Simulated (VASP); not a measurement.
# Cd (Cadmium): pressure against volume, fitted and tested on a withheld row

System: Cd (Cadmium), 2 Cd in the cell, space group P6_3/mmc. From the study “Cd (Cadmium) with LDA: from relaxation to properties”.

Method: LDA; plane waves and PAW (Cd) (VASP 6.6.1). Settings shared by all rows: PAW datasets (Cd), PAW release LDA 64, 10×10×5 k-mesh, ENCUT 400 eV, ISMEAR 1, SIGMA 0.2 eV. Spin-orbit coupling is left out; it would split some degenerate bands. The k-sampling is coarse for a metal, so the Fermi level, pressures and the shape of the cell carry errors. Modes at Γ alone can't show that the crystal is stable at other wave vectors. All values are for a static lattice at zero temperature.

Each row is one run; the cell is scaled evenly and the fractional positions agree within 0.0002.

The table, with one value held back:

| volume (Å³/atom) | pressure (GPa) |
| --- | --- |
| 18.674 | 5.759 |
| 19.072 | 3.569 |
| 19.469 | 1.654 |
| 19.866 | -0.021 |
| 20.264 | -1.494 |
| 20.661 | -2.789 |
| 21.058 | ? |

**Question.** Fit the rows given and predict the pressure at volume = 21.058 Å³/atom.

**Law.** The bulk modulus is B = −dP/d ln V, and it changes with volume, so the pressure is fitted as a parabola in u = ln(V/19.866). In symbols, P = c0 + c1 u + c2 u², with pressure in GPa.

**Fit.** Least squares on 6 rows gives c0 = -0.029124, c1 = -79.1249 and c2 = 230.6.

```
volume (Å³/atom)          u  computed      fit  computed − fit
          18.674  -0.061878     5.759   5.7499          0.0091
          19.072  -0.040788     3.569   3.5819         -0.0129
          19.469  -0.020186     1.654   1.6621         -0.0081
          19.866          0    -0.021  -0.0291          0.0081
          20.264   0.019836    -1.494  -1.5079          0.0139
          20.661   0.039238    -2.789  -2.7788         -0.0102
```

At V = 19.866, where u = 0, the slope gives B = −dP/d ln V = 79.1 GPa. The fit crosses zero pressure at u = -3.7e-4, V = 19.86 Å³/atom.

Shape and fractional positions are held, so this modulus can lie above that of a cell free to relax.

The printed pressures lie about 0.97 GPa under −dE/dV of the same runs, a sign of an unconverged basis, so the zero of this fit need not be the minimum of the energy.

**Prediction.** At volume = 21.058 Å³/atom, u = 0.058271, so the law predicts -3.8568 GPa. The computed value is -3.926 GPa, 0.0692 below the prediction (1.8 % of it). The row lies beyond the fitted rows, so this is an extrapolation. The miss is 6.5 times the rms residual of the fit, 0.0106.

Measured cost of this study's runs, whether or not they are used above (VASP, SCF, LDA, Cd, 2 atoms, k-mesh 10×10×5, cutoff 400 eV): 6 runs, 8.2 to 9.2 s each, on 2 MPI ranks of AMD EPYC 7R43 (Zen 3), shared host.

[Lines on the potential files, build, host, timing and source positions are cut from VASP's logs without a mark.]

[Logs are printed without paths, hosts, clocks, repeated set-up lines and the standing remarks that a program may print on its own settings, such as how far it seeks lower states.]

[Hosts, paths, dates, database ids (printed as entryN), source tags and the programs' standing remarks are cut or masked in the printed files.]

[A measured line is paired with the nearest computed mode of its activity, which favours agreement.]

[In band tables of VASP the shares of atoms and orbitals are scaled to a sum of 1 inside the atoms' spheres.]
